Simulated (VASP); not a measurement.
# How strain moves the gap of LaZnSbO

How do the gap and the pressure of LaZnSbO answer to a change of volume or shape? All runs use LDA. Left out of this account: at least 1 further run (fields: a reference on another mesh). The start is a computed cell from the Materials Project.

Main program and level: VASP 6.6.1; LDA; plane waves and PAW (La, Zn, Sb, O).

## Step 1: Set-up

Symmetry: P4/nmm, No. 129, tetragonal system. The conventional cell has a = 4.246 Å, b = 4.246 Å, c = 9.666 Å, α = 90.00°, β = 90.00°, γ = 90.00°. Nearest to La lie 4 O at 2.42 Å. Nearest to Zn lie 4 Sb at 2.75 Å and 4 Zn at 3.00 Å. Sb has 4 Zn at 2.75 Å nearest. Nearest to O lie 4 La at 2.42 Å. Farther neighbours and most contacts between anions are not listed.

Structure file:

```xyz
8
Lattice="4.2463 0.0000 0.0000 0.0000 4.2463 0.0000 0.0000 0.0000 9.6661" Properties=species:S:1:pos:R:3 pbc="T T T"
La    0.0000    2.1231    8.5129
La    2.1231    0.0000    1.1532
Zn    0.0000    0.0000    4.8330
Zn    2.1231    2.1231    4.8330
Sb    2.1231    0.0000    6.5744
Sb    0.0000    2.1231    3.0917
O     2.1231    2.1231    0.0000
O     0.0000    0.0000    0.0000
```

## Step 2: Bands, cell as listed

Levels along the symmetry lines show where the bands peak and cross; KPOINTS_OPT computes them in the converged potential. LDA, the lowest rung, knows the local density alone.

The input, INCAR:

```
SYSTEM = LaZnSbO
PREC = Accurate
ENCUT = 520
EDIFF = 1E-06
NELM = 100
ISMEAR = -1
SIGMA = 0.05
LREAL = .FALSE.
ALGO = Normal
GGA = CA
NBANDS = 54
LASPH = .TRUE.
LORBIT = 11
LWAVE = .FALSE.
LCHARG = .FALSE.
KPAR = 8
```

The input, POSCAR:

```
LaZnSbO
1.0
    4.2462950000      0.0000000000      0.0000000000
    0.0000000000      4.2462950000      0.0000000000
    0.0000000000      0.0000000000      9.6660950000
La Zn Sb O
2 2 2 2
Direct
    0.0000000000      0.5000000000      0.8806920000
    0.5000000000      0.0000000000      0.1193080000
    0.0000000000      0.0000000000      0.5000000000
    0.5000000000      0.5000000000      0.5000000000
    0.5000000000      0.0000000000      0.6801500000
    0.0000000000      0.5000000000      0.3198500000
    0.5000000000      0.5000000000      0.0000000000
    0.0000000000      0.0000000000      0.0000000000
```

The input, KPOINTS:

```
Automatic mesh
0
Gamma
7 7 3
0 0 0
```

The input, KPOINTS_OPT:

```
Line mode
12
Line-mode
Reciprocal
  0.00000000   0.00000000   0.00000000 GAMMA
  0.00000000   0.50000000   0.00000000 X

  0.00000000   0.50000000   0.00000000 X
  0.50000000   0.50000000   0.00000000 M

  0.50000000   0.50000000   0.00000000 M
  0.00000000   0.00000000   0.00000000 GAMMA

  0.00000000   0.00000000   0.00000000 GAMMA
  0.00000000   0.00000000   0.50000000 Z

  0.00000000   0.00000000   0.50000000 Z
  0.00000000   0.50000000   0.50000000 R

  0.00000000   0.50000000   0.50000000 R
  0.50000000   0.50000000   0.50000000 A

  0.50000000   0.50000000   0.50000000 A
  0.00000000   0.00000000   0.50000000 Z

  0.00000000   0.50000000   0.00000000 X
  0.00000000   0.50000000   0.50000000 R

  0.50000000   0.50000000   0.00000000 M
  0.50000000   0.50000000   0.50000000 A
```

The projector-augmented-wave data sets are La, Zn, Sb and O (LDA family, release 64).

Run with:

```
mpirun -np 8 vasp_std
```

What it wrote:

```text
[banner, memory and clock lines left out]
running    8 mpi-ranks, on    1 nodes
 distrk:  each k-point on    1 cores,    8 groups
 distr:  one band on    1 cores,    1 groups

 POSCAR found type information on POSCAR LaZnSbO
 POSCAR found :  4 types and       8 ions
|                                                                             |
|           W    W    AA    RRRRR   N    N  II  N    N   GGGG   !!!           |
|           W    W   A  A   R    R  NN   N  II  NN   N  G    G  !!!           |
|           W    W  A    A  R    R  N N  N  II  N N  N  G       !!!           |
|           W WW W  AAAAAA  RRRRR   N  N N  II  N  N N  G  GGG   !            |
|           WW  WW  A    A  R   R   N   NN  II  N   NN  G    G                |
|           W    W  A    A  R    R  N    N  II  N    N   GGGG   !!!           |
|                                                                             |
|     For optimal performance we recommend to set                             |
|       NCORE = 2 up to number-of-cores-per-socket                            |
|     NCORE specifies how many cores store one orbital (NPAR=cpu/NCORE).      |
|     This setting can greatly improve the performance of VASP for DFT.       |
|     The default, NCORE=1 might be grossly inefficient on modern             |
|     multi-core architectures or massively parallel machines. Do your        |
|     Unfortunately you need to use the default for GW and RPA                |
|     calculations (for HF NCORE is supported but not extensively tested      |
|     yet).                                                                   |
|                                                                             |

 LDA part: xc-table for (Slater(with rela. corr.)+CA(PZ))
 , standard interpolation
 POSCAR, INCAR and KPOINTS ok, starting setup
 FFT: planning ... GRIDC
 FFT: planning ... GRID_SOFT
 FFT: planning ... GRID
 WAVECAR not read
 entering main loop
       N       E                     dE             d eps       ncg     rms          rms(c)
DAV:   1     0.657276599004E+03    0.65728E+03   -0.25154E+04  2194   0.172E+03
DAV:   2     0.123919000830E+03   -0.53336E+03   -0.45741E+03  2276   0.338E+02
DAV:   3    -0.376288846210E+02   -0.16155E+03   -0.14930E+03  2674   0.178E+02
DAV:   4    -0.557135835374E+02   -0.18085E+02   -0.17634E+02  3320   0.586E+01
DAV:   5    -0.567244510707E+02   -0.10109E+01   -0.10044E+01  3992   0.142E+01    0.140E+01
DAV:   6    -0.503019678333E+02    0.64225E+01   -0.35628E+01  3824   0.352E+01    0.808E+00
DAV:   7    -0.502363825524E+02    0.65585E-01   -0.44995E+00  3690   0.122E+01    0.418E+00
DAV:   8    -0.501317323369E+02    0.10465E+00   -0.93167E-01  3456   0.393E+00    0.135E+00
DAV:   9    -0.500961762770E+02    0.35556E-01   -0.18975E-01  3888   0.217E+00    0.399E-01
DAV:  10    -0.500980870429E+02   -0.19108E-02   -0.28038E-02  3216   0.871E-01    0.166E-01
DAV:  11    -0.500983003249E+02   -0.21328E-03   -0.33691E-03  4024   0.267E-01    0.908E-02
DAV:  12    -0.500983007277E+02   -0.40279E-06   -0.88375E-04  3824   0.130E-01    0.301E-02
DAV:  13    -0.500982896371E+02    0.11091E-04   -0.11138E-04  3608   0.531E-02    0.596E-03
DAV:  14    -0.500982911709E+02   -0.15338E-05   -0.15567E-05  3280   0.168E-02    0.256E-03
DAV:  15    -0.500982911080E+02    0.62875E-07   -0.85655E-07  1568   0.638E-03
   1 F= -.50098291E+02 E0= -.50095582E+02  d E =-.541817E-02
 Start KPOINTS_OPT (optional k-point list driver)
k-point batch [1-20\108]
       N       E                     dE             ncg
DAV:   1     0.938865731889E+04   -0.14955E+05     2168
DAV:   2    -0.118776344659E+04   -0.10576E+05     2256
DAV:   3    -0.409179809548E+04   -0.29040E+04     2640
DAV:   4    -0.443068308415E+04   -0.33888E+03     3442
DAV:   5    -0.445299830518E+04   -0.22315E+02     4160
DAV:   6    -0.445435649753E+04   -0.13582E+01     3792
DAV:   7    -0.445444092142E+04   -0.84424E-01     4176
DAV:   8    -0.445444644806E+04   -0.55266E-02     3776
DAV:   9    -0.445444677515E+04   -0.32709E-03     4120
DAV:  10    -0.445444680177E+04   -0.26615E-04     3128
DAV:  11    -0.445444680341E+04   -0.16480E-05     2040
DAV:  12    -0.445444680359E+04   -0.17403E-06     1568
[...]
k-point batch [101-108\108]
       N       E                     dE             ncg
DAV:   1     0.259014793067E+05   -0.14466E+05      864
DAV:   2     0.217702479135E+05   -0.41312E+04      910
DAV:   3     0.206446848792E+05   -0.11256E+04     1102
DAV:   4     0.205131952042E+05   -0.13149E+03     1314
DAV:   5     0.205061863246E+05   -0.70089E+01     1600
DAV:   6     0.205056785365E+05   -0.50779E+00     1528
DAV:   7     0.205056516632E+05   -0.26873E-01     1576
DAV:   8     0.205056494165E+05   -0.22467E-02     1544
DAV:   9     0.205056493176E+05   -0.98901E-04     1600
DAV:  10     0.205056493108E+05   -0.67787E-05     1200
DAV:  11     0.205056493105E+05   -0.31079E-06      832
```

Wall time 98 s (8 MPI ranks of Intel Xeon 6975P-C (Granite Rapids), shared host); peak memory 3.7 GiB; 11 min of CPU time.

Lines that name or quote the potential files are left out of all logs, and their timing lines are given in words.

OUTCAR, selected parts (step 2):

```text
ion  position               nearest neighbor table
   1  0.000  0.500  0.881-   7 2.42   8 2.42   8 2.42   7 2.42   5 3.57   5 3.57   5 3.57   5 3.57

  LATTYP: Found a simple tetragonal cell.
 ALAT       =     4.2462950000
 C/A-ratio  =     2.2763597442

 Subroutine GETGRP returns: Found 16 space group operations
 (whereof  8 operations were pure point group operations)

The static configuration has the point symmetry D_2d.
 The point group associated with its full space group is D_4h.

 Found     20 irreducible k-points:

   k-points           NKPTS =     20   k-points in BZ     NKDIM =     20   number of bands    NBANDS=     54

   dimension x,y,z NGX =    32 NGY =   32 NGZ =   72
   dimension x,y,z NGXF=    64 NGYF=   64 NGZF=  144

   ENCUT  =  520.0 eV  38.22 Ry    6.18 a.u.   7.90  7.90 17.97*2*pi/ulx,y,z

   NELECT =      68.0000    total number of electrons

 k-points in reciprocal lattice and weights: Automatic mesh
   0.00000000  0.00000000  0.00000000       0.007
   0.14285714  0.00000000  0.00000000       0.027
   0.28571429  0.00000000  0.00000000       0.027
   0.42857143  0.00000000  0.00000000       0.027
   0.14285714  0.14285714  0.00000000       0.027
   0.28571429  0.14285714  0.00000000       0.054
   0.42857143  0.14285714  0.00000000       0.054
   0.28571429  0.28571429  0.00000000       0.027
   0.42857143  0.28571429  0.00000000       0.054
[...]
0.42857143  0.28571429  0.33333333       0.109
   0.42857143  0.42857143  0.33333333       0.054

 average (electrostatic) potential at core
       1 -97.4195       2 -97.4195       3 -34.3521       4 -34.3521       5 -86.4922
       6 -86.4922       7 -70.0825       8 -70.0825

 E-fermi :   6.6273

 k-point     1 :       0.0000    0.0000    0.0000
  band No.  band energies     occupation
    ...
     31       4.6856      2.00000
     32       5.8057      2.00000
     33       6.4821      1.89612
     34       6.5978      1.28694
     35       6.5978      1.28694
     36       7.7927      0.00000
     37       8.1154      0.00000
     38       8.2481      0.00000
     39       8.2912      0.00000
     40       8.3329      0.00000
    ...

 k-point     2 :       0.1429    0.0000    0.0000
  band No.  band energies     occupation
    ...
     30       3.5518      2.00000
     31       4.8174      2.00000
     32       5.5972      2.00000
     33       5.6694      2.00000
     34       6.5759      1.47299
     35       7.1217      0.00010
     36       8.1705      0.00000
     37       8.2470      0.00000
     38       8.3226      0.00000
     39       8.3596      0.00000
    ...

 k-point     3 :       0.2857    0.0000    0.0000
  band No.  band energies     occupation
    ...
     30       3.1312      2.00000
     31       4.6525      2.00000
     32       5.1808      2.00000
     33       5.2148      2.00000
     34       6.4571      1.93567
     35       7.6164      0.00000
     36       7.9958      0.00000
     37       8.3003      0.00000
     38       8.4333      0.00000
     39       8.4693      0.00000
    ...

  Total       -6.4929096     -6.4929096     -6.0332243      0.0000000      0.0000000      0.0000000
  in kB      -59.6868352    -59.6868352    -55.4611244      0.0000000      0.0000000      0.0000000
  external PRESSURE =     -58.2782650 kB  Pullay stress =       0.0000000 kB

  energy-cutoff  :      520.00
  volume of cell :      174.29
      direct lattice vectors                 reciprocal lattice vectors
     4.246295000  0.000000000  0.000000000     0.235499418  0.000000000  0.000000000
     0.000000000  4.246295000  0.000000000     0.000000000  0.235499418  0.000000000
     0.000000000  0.000000000  9.666095000     0.000000000  0.000000000  0.103454394

 POSITION                                       TOTAL-FORCE (eV/Angst)
 -----------------------------------------------------------------------------------
      0.00000      2.12315      8.51285         0.000000      0.000000      0.402710
      2.12315      0.00000      1.15324        -0.000000     -0.000000     -0.402710
      0.00000      0.00000      4.83305        -0.000000     -0.000000      0.000000
      2.12315      2.12315      4.83305         0.000000     -0.000000      0.000000
      2.12315      0.00000      6.57439         0.000000     -0.000000     -0.316697
      0.00000      2.12315      3.09170        -0.000000     -0.000000      0.316697
      2.12315      2.12315      0.00000        -0.000000      0.000000      0.000000
      0.00000      0.00000      0.00000        -0.000000     -0.000000      0.000000
 -----------------------------------------------------------------------------------
    total drift:                                0.000000      0.000000      0.000000

  FREE ENERGIE OF THE ION-ELECTRON SYSTEM (eV)
  ---------------------------------------------------
  free  energy   TOTEN  =       -50.0982911080 eV

  energy  without entropy=      -50.0928729372  energy(sigma->0) =      -50.09558202

 total charge
# of ion       s       p       d       f       tot
--------------------------------------------------
    1        2.030   5.659   0.620   0.236   8.545
    2        2.030   5.659   0.620   0.236   8.545
    3        0.566   0.416   9.749   0.000  10.731
    4        0.566   0.416   9.749   0.000  10.731
    5        1.139   1.370   0.020   0.000   2.529
    6        1.139   1.370   0.020   0.000   2.529
    7        1.556   3.419   0.000   0.000   4.975
    8        1.556   3.419   0.000   0.000   4.975
--------------------------------------------------
tot         10.582  21.725  20.779   0.473  53.559

[... 3 further parts left out ...]
```

The k-mesh is coarse for a metal. Spin-orbit coupling is off here; it can split and shift levels that hold much weight on La and Sb by tenths of an eV or more. At this level the cell is under a tension of 5.8 GPa, so at these settings it is away from equilibrium. The electron count would fill whole bands, but the bands touch or overlap. That can be a semimetal, a small gap that the functional closes or, with several bands partly filled, an ordinary metal.

Numbers from this step:

```yaml
scf_cycles: 15
electrons: 68
bands: 54
irreducible_k_points: 20
symmetry_operations: 16
free_energy_toten: -50.0983 eV
energy_at_zero_smearing: -50.0956 eV
fermi_energy: 6.627 eV
pressure: -5.828 GPa
metallic_judged_on_the_points_sampled: yes
```

Electronic bands along the path, in eV, zero at the Fermi level; # counts the bands kept in this run:

| point | #19 | #20 | #21 | #22 | #23 | #24 | #25 | #26 |
| --- | --- | --- | --- | --- | --- | --- | --- | --- |
| Γ | -1.94 | -0.82 | -0.15 | -0.03 | -0.03 | 1.17 | 1.49 | 1.62 |
| 0.55 of the way | -1.93 | -1.49 | -1.36 | -0.15 | 0.95 | 1.38 | 1.68 | 1.82 |
| X | -2.07 | -2.07 | -0.70 | -0.70 | 1.38 | 1.38 | 1.53 | 1.53 |
| 0.55 of the way | -2.69 | -2.69 | -2.05 | -2.05 | 0.95 | 0.95 | 1.25 | 1.25 |
| M | -3.10 | -3.10 | -2.75 | -2.75 | 0.68 | 0.68 | 0.94 | 0.94 |
| 0.55 of the way | -3.04 | -1.78 | -1.52 | -1.46 | 1.32 | 1.56 | 1.56 | 1.80 |
| Γ | -1.94 | -0.82 | -0.15 | -0.03 | -0.03 | 1.17 | 1.49 | 1.62 |
| 0.45 of the way | -1.91 | -1.19 | -0.10 | -0.08 | -0.08 | 1.19 | 1.28 | 1.62 |
| Z | -1.87 | -1.72 | -0.15 | -0.15 | -0.04 | 1.08 | 1.26 | 1.62 |
| 0.45 of the way | -1.51 | -1.48 | -1.35 | -0.27 | 0.85 | 1.36 | 1.54 | 1.76 |
| R | -1.81 | -1.81 | -0.67 | -0.67 | 1.15 | 1.15 | 1.62 | 1.62 |
| 0.45 of the way | -2.42 | -2.42 | -2.10 | -2.10 | 1.17 | 1.17 | 1.52 | 1.52 |
| A | -3.12 | -3.12 | -2.66 | -2.66 | 0.77 | 0.77 | 1.31 | 1.31 |
| 0.55 of the way | -3.17 | -1.82 | -1.31 | -1.22 | 1.35 | 1.40 | 1.41 | 1.80 |
| Z | -1.87 | -1.72 | -0.15 | -0.15 | -0.04 | 1.08 | 1.26 | 1.62 |
| jump to X | -2.07 | -2.07 | -0.70 | -0.70 | 1.38 | 1.38 | 1.53 | 1.53 |
| 0.45 of the way | -1.96 | -1.96 | -0.69 | -0.69 | 1.29 | 1.29 | 1.56 | 1.56 |
| R | -1.81 | -1.81 | -0.67 | -0.67 | 1.15 | 1.15 | 1.62 | 1.62 |
| jump to M | -3.10 | -3.10 | -2.75 | -2.75 | 0.68 | 0.68 | 0.94 | 0.94 |
| 0.45 of the way | -3.11 | -3.11 | -2.71 | -2.71 | 0.71 | 0.71 | 1.07 | 1.07 |
| A | -3.12 | -3.12 | -2.66 | -2.66 | 0.77 | 0.77 | 1.31 | 1.31 |

Of the projections kept (La, Zn, Sb, O), the largest for each band there, as a share of the weight inside these atoms' spheres; weight between the spheres isn't counted:

| point | #19 | #20 | #21 | #22 | #23 | #24 | #25 | #26 |
| --- | --- | --- | --- | --- | --- | --- | --- | --- |
| Γ | Sb 0.56 | Sb 0.54 | Zn 0.84 | Sb 0.70 | Sb 0.70 | La 0.41 | La 0.91 | La 1.00 |
| X | Sb 0.57 | Sb 0.57 | Sb 0.63 | Sb 0.63 | La 0.65 | La 0.65 | La 0.78 | La 0.78 |
| M | Sb 0.56 | Sb 0.56 | Sb 0.49 | Sb 0.49 | La 0.48 | La 0.48 | La 0.57 | La 0.57 |
| Γ | Sb 0.56 | Sb 0.54 | Zn 0.84 | Sb 0.70 | Sb 0.70 | La 0.41 | La 0.91 | La 1.00 |
| Z | Sb 0.52 | Sb 0.64 | Sb 0.71 | Sb 0.71 | Zn 0.88 | La 0.90 | La 0.53 | La 1.00 |
| R | Sb 0.57 | Sb 0.57 | Sb 0.62 | Sb 0.62 | La 0.57 | La 0.57 | La 0.83 | La 0.83 |

Force by atom:

| atom | x (eV/Å) | y (eV/Å) | z (eV/Å) | size |
| --- | --- | --- | --- | --- |
| La1 | 0.000 | 0.000 | 0.403 | 0.403 |
| La2 | 0.000 | 0.000 | -0.403 | 0.403 |
| Zn3 | 0.000 | 0.000 | 0.000 | 0.000 |
| Zn4 | 0.000 | 0.000 | 0.000 | 0.000 |
| Sb5 | 0.000 | 0.000 | -0.317 | 0.317 |
| Sb6 | 0.000 | 0.000 | 0.317 | 0.317 |
| O7 | 0.000 | 0.000 | 0.000 | 0.000 |
| O8 | 0.000 | 0.000 | 0.000 | 0.000 |

There is no gap at this level; the bands overlap by 0.06 eV. Semilocal levels underestimate gaps, so a small one may be lost here.

[end of part 1 of 6]

[Lines on the potential files, build, host, timing and source positions are cut from VASP's logs without a mark.]

[Logs are printed without paths, hosts, clocks, repeated set-up lines and the standing remarks that a program may print on its own settings, such as how far it seeks lower states.]

[Hosts, paths, dates, database ids (printed as entryN), source tags and the programs' standing remarks are cut or masked in the printed files.]

[A measured line is paired with the nearest computed mode of its activity, which favours agreement.]

[In band tables of VASP the shares of atoms and orbitals are scaled to a sum of 1 inside the atoms' spheres.]
